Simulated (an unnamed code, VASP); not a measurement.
# CuF2 (CuF2 monolayer) in two plane-wave programs, part 3 of 3

Wanted: the spread between two codes on one cell, functional and k mesh. The cell is taken from a series of runs on this material, whose earlier steps may have relaxed, scaled, displaced or heated it; both programs get it as it stands.

VASP 6.6.1 and the unnamed code.

So far: Set-up; the unnamed code: single point, LDA, DFT+U; VASP: single point, LDA, DFT+U; Side by side.

**5. The unnamed code: single point, LDA, DFT+U**

Level of this step: the unnamed code beside VASP: Kohn-Sham DFT, plane waves, LDA, DFT+U (unnamed code).

With cell and atoms fixed, the geometry can't cause a difference; cores, projectors, grids and the points listed under the comparison can.

The cell is taken from a series of runs on this material, whose earlier steps may have relaxed, scaled, displaced or heated it; both programs get it as it stands.

The input, input.yaml:

```yaml
crystal:
  lattice:
    - [3.732798, 0.0, 0.0]
    - [0.0, 11.198394, 0.0]
    - [0.0, 0.0, 15.0]
  atoms:
    - { symbol: Cu, position: [0.0, 0.0, 0.5], spin: 1.0 }
    - { symbol: Cu, position: [0.0, 0.333333333, 0.5], spin: 1.0 }
    - { symbol: Cu, position: [0.0, 0.666666667, 0.5], spin: -1.0 }
    - { symbol: F, position: [0.5, 0.0, 0.5] }
    - { symbol: F, position: [0.5, 0.333333333, 0.5] }
    - { symbol: F, position: [0.5, 0.666666667, 0.5] }
    - { symbol: F, position: [0.0, 0.166666667, 0.5] }
    - { symbol: F, position: [0.0, 0.5, 0.5] }
    - { symbol: F, position: [0.0, 0.833333333, 0.5] }
magnetization:
  spin_polarized: true
kpoints:
  mp_grid: { grid: [9, 3, 1] }
hamiltonian:
  xc: lda
  hubbard:
    sites:
      - { species: Cu, l: d, u_eff: 7.5 }
      - { site: 0, l: d, u_eff: 7.5, starting_ns: [{ spin: up, occupation_matrix: cu1_major }, { spin: down, occupation_matrix: cu1_minor }] }
      - { site: 1, l: d, u_eff: 7.5, starting_ns: [{ spin: up, occupation_matrix: cu1_major }, { spin: down, occupation_matrix: cu1_minor }] }
      - { site: 2, l: d, u_eff: 7.5, starting_ns: [{ spin: up, occupation_matrix: cu1_minor }, { spin: down, occupation_matrix: cu1_major }] }
    projectors: ortho-atomic
    occupation_matrices:
      cu1_major:
        matrix:
          - [0.986, 0.0, 0.0, 0.0, 0.0]
          - [0.0, 0.996, 0.0, 0.0, 0.0]
          - [0.0, 0.0, 0.996, 0.0, 0.0]
          - [0.0, 0.0, 0.0, 0.992, 0.0]
          - [0.0, 0.0, 0.0, 0.0, 0.995]
      cu1_minor:
        matrix:
          - [0.985, 0.0, 0.0, 0.0, 0.0]
          - [0.0, 0.997, 0.0, 0.0, 0.0]
          - [0.0, 0.0, 0.997, 0.0, 0.0]
          - [0.0, 0.0, 0.0, 0.228, 0.0]
          - [0.0, 0.0, 0.0, 0.0, 0.996]
scf:
  occupations: { method: fermi_dirac, width: 0.05 }
output:
  eigenvalues: true
```

Started as:

```
$ dft run input.yaml --threads 4 --pin off --max-ram 8192MiB --backend cpu --events-out ev --progress --plain --runs-dir out
```

Numbers of over 12 decimals in the logs are rounded to 6 here.

What it wrote:

```text
[...]
Crystal: 9 atoms, lattice volume = 627.020 Å³
Basis set: ecut = 420 eV, 12235 PW (Γ)
Bands: 62, of which v1, the nominal top of the filled ones, is band 50 counted from 1 (49 counted from 0)
Symmetry: 8 space group operations
[...]
k-points: 10 of 27
[...]
Starting moments: Σ|m| = 3 μB on 3 of 9 sites
[...]
k-point 1 ↑: bands = [... 46 lower, -6.8475, -6.7740, -6.7712, -6.6447, -3.9484, -0.6106, 0.0156, 1.3729, ... 8 higher]
  k-point 2 ↑: bands = [... 46 lower, -6.8545, -6.8360, -6.6697, -6.6013, -3.7251, -0.6098, 0.9999, 1.0563, ... 8 higher]
  k-point 9 ↓: bands = [... 46 lower, -6.4868, -6.3318, -6.1103, -2.9968, -2.0835, 1.9376, 2.3167, 2.5072, ... 8 higher]
Occupation matrices written to <dir>
[key lines of the parts left out:]
SCF converged after 17 iterations
Magnetization: 1.0000 μB (50.0000 up, 49.0000 down)
Free energy (F): -24420.354703 eV
Fermi energy:    -4.891055 eV
```

It took 21 s on 4 threads of Arm Neoverse V2, shared host; peak memory 1.5 GiB.

**6. VASP: single point, LDA, DFT+U**

The same cell, functional (in two slightly different forms), mesh and smearing now go to VASP, with its own data sets and cutoff.

The input, INCAR:

```
SYSTEM = CuF2
PREC = Accurate
ENCUT = 520
EDIFF = 1E-06
NELM = 200
ISMEAR = -1
SIGMA = 0.05
LREAL = .FALSE.
ALGO = Normal
GGA = PW92
NBANDS = 52
ISPIN = 2
MAGMOM = 0.78 0.78 -0.76 0.08 0.08 -0.08 0.08 0 0
LDAU = .TRUE.
LDAUTYPE = 2
LDAUL = 2 -1
LDAUU = 7.5 0
LDAUJ = 0 0
LDAUPRINT = 1
LASPH = .TRUE.
LMAXMIX = 4
LORBIT = 11
LWAVE = .FALSE.
LCHARG = .FALSE.
ISIF = 2
GGA_COMPAT = .FALSE.
KPAR = 2
```

The input, POSCAR:

```
CuF2
1.0
    3.7327980000      0.0000000000      0.0000000000
    0.0000000000     11.1983940000      0.0000000000
    0.0000000000      0.0000000000     15.0000000000
Cu F
3 6
Direct
    0.0000000000      0.0000000000      0.5000000000
    0.0000000000      0.3333333333      0.5000000000
    0.0000000000      0.6666666667      0.5000000000
    0.5000000000      0.0000000000      0.5000000000
    0.5000000000      0.3333333333      0.5000000000
    0.5000000000      0.6666666667      0.5000000000
    0.0000000000      0.1666666667      0.5000000000
    0.0000000000      0.5000000000      0.5000000000
    0.0000000000      0.8333333333      0.5000000000
```

The input, KPOINTS:

```
Automatic mesh
0
Gamma
9 3 1
0 0 0
```

PAW data sets: Cu and F (LDA family, release 64).

Started as:

```
$ mpirun -np 2 vasp_std
```

What it wrote:

```text
[banner, memory and clock lines left out]
running    2 mpi-ranks, on    1 nodes
[...]
[... a notice as in an earlier step ...]

 LDA part: xc-table for (Slater(with rela. corr.)+PW92), standard interpolation
 POSCAR, INCAR and KPOINTS ok, starting setup
[...]
entering main loop
       N       E                     dE             d eps       ncg     rms          rms(c)
DAV:   1     0.836886859381E+03    0.83689E+03   -0.28474E+04  2080   0.118E+03
DAV:   2     0.140177992493E+03   -0.69671E+03   -0.63517E+03  2608   0.310E+02
DAV:   3    -0.283489097836E+02   -0.16853E+03   -0.16563E+03  2692   0.182E+02
DAV:   4    -0.379537118675E+02   -0.96048E+01   -0.95819E+01  2776   0.608E+01
[...]
DAV:  25    -0.347555145725E+02   -0.22381E-05   -0.10045E-07  1708   0.302E-03    0.415E-04
DAV:  26    -0.347555157476E+02   -0.11751E-05   -0.55449E-08  1532   0.190E-03    0.208E-04
DAV:  27    -0.347555167438E+02   -0.99622E-06   -0.40984E-08  1536   0.166E-03
   1 F= -.34755517E+02 E0= -.34755517E+02  d E =-.338672E-10  mag=     1.0000
```

Parts of OUTCAR (step 6):

```text
  Total       -8.2209241     -8.1571106     -0.2524709      0.0000000      0.0000000      0.0000000
  in kB      -21.0063080    -20.8432503     -0.6451199      0.0000000      0.0000000      0.0000000
  external PRESSURE =     -14.1648928 kB  Pullay stress =       0.0000000 kB

 POSITION                                       TOTAL-FORCE (eV/Angst)
 -----------------------------------------------------------------------------------
      0.00000      0.00000      7.50000         0.000000     -0.040772      0.000000
      0.00000      3.73280      7.50000         0.000000      0.040772      0.000000
      0.00000      7.46560      7.50000         0.000000     -0.000000      0.000000
      1.86640      0.00000      7.50000         0.000000     -0.020576      0.000000
      1.86640      3.73280      7.50000         0.000000      0.020576      0.000000
      1.86640      7.46560      7.50000         0.000000     -0.000000      0.000000
      0.00000      1.86640      7.50000         0.000000     -0.000000      0.000000
      0.00000      5.59920      7.50000         0.000000     -0.012938      0.000000
      0.00000      9.33199      7.50000         0.000000      0.012938      0.000000
 -----------------------------------------------------------------------------------
    total drift:                                0.000000     -0.000002      0.000000

  FREE ENERGIE OF THE ION-ELECTRON SYSTEM (eV)
  ---------------------------------------------------
  free  energy   TOTEN  =       -34.7555167438 eV

  energy  without entropy=      -34.7555167438  energy(sigma->0) =      -34.75551674

 magnetization (x)
# of ion       s       p       d       tot
------------------------------------------
    1        0.004   0.005   0.833   0.842
    2        0.004   0.005   0.833   0.842
    3        0.000  -0.001  -0.821  -0.822
    4        0.005   0.062   0.000   0.067
    5        0.005   0.062   0.000   0.067
    6       -0.005  -0.059   0.000  -0.064
    7        0.005   0.063   0.000   0.068
    8        0.000   0.001   0.000   0.001
    9        0.000   0.001   0.000   0.001
--------------------------------------------------
tot          0.019   0.139   0.844   1.002

[... 1 part as in an earlier step ...]

[... 2 further parts left out ...]
[key lines of the parts left out:]
E-fermi :  -5.4676
```

**7. Comparison**

Compared:

| quantity | unnamed code | VASP | difference |
| --- | --- | --- | --- |
| total moment (μB) | 1.00 | 1.00 | 0.00 |
| moment on Cu1 (μB) | 0.78 | 0.84 | -0.07 |
| moment on Cu2 (μB) | 0.78 | 0.84 | -0.07 |
| moment on Cu3 (μB) | -0.76 | -0.82 | +0.06 |
| moment on F7 (μB) | 0.08 | 0.07 | +0.01 |
| moment on F4 (μB) | 0.08 | 0.07 | +0.01 |
| moment on F5 (μB) | 0.08 | 0.07 | +0.01 |
| moment on F6 (μB) | -0.08 | -0.06 | -0.01 |

**8. Results**

```
difference in total moment (single point, LDA, DFT+U) : -1.0e-5 μB
difference in total moment (single point, LDA, DFT+U) : 0 μB
```

What this shows: The difference in total moment is -1.0e-5 μB (single point, LDA, DFT+U). How closely two codes agree says nothing of how well the functional describes the real material.

[Lines on the potential files, build, host, timing and source positions are cut from VASP's logs without a mark.]

[Logs are printed without paths, hosts, clocks, repeated set-up lines and the standing remarks that a program may print on its own settings, such as how far it seeks lower states.]

[Hosts, paths, dates, database ids (printed as entryN), source tags and the programs' standing remarks are cut or masked in the printed files.]
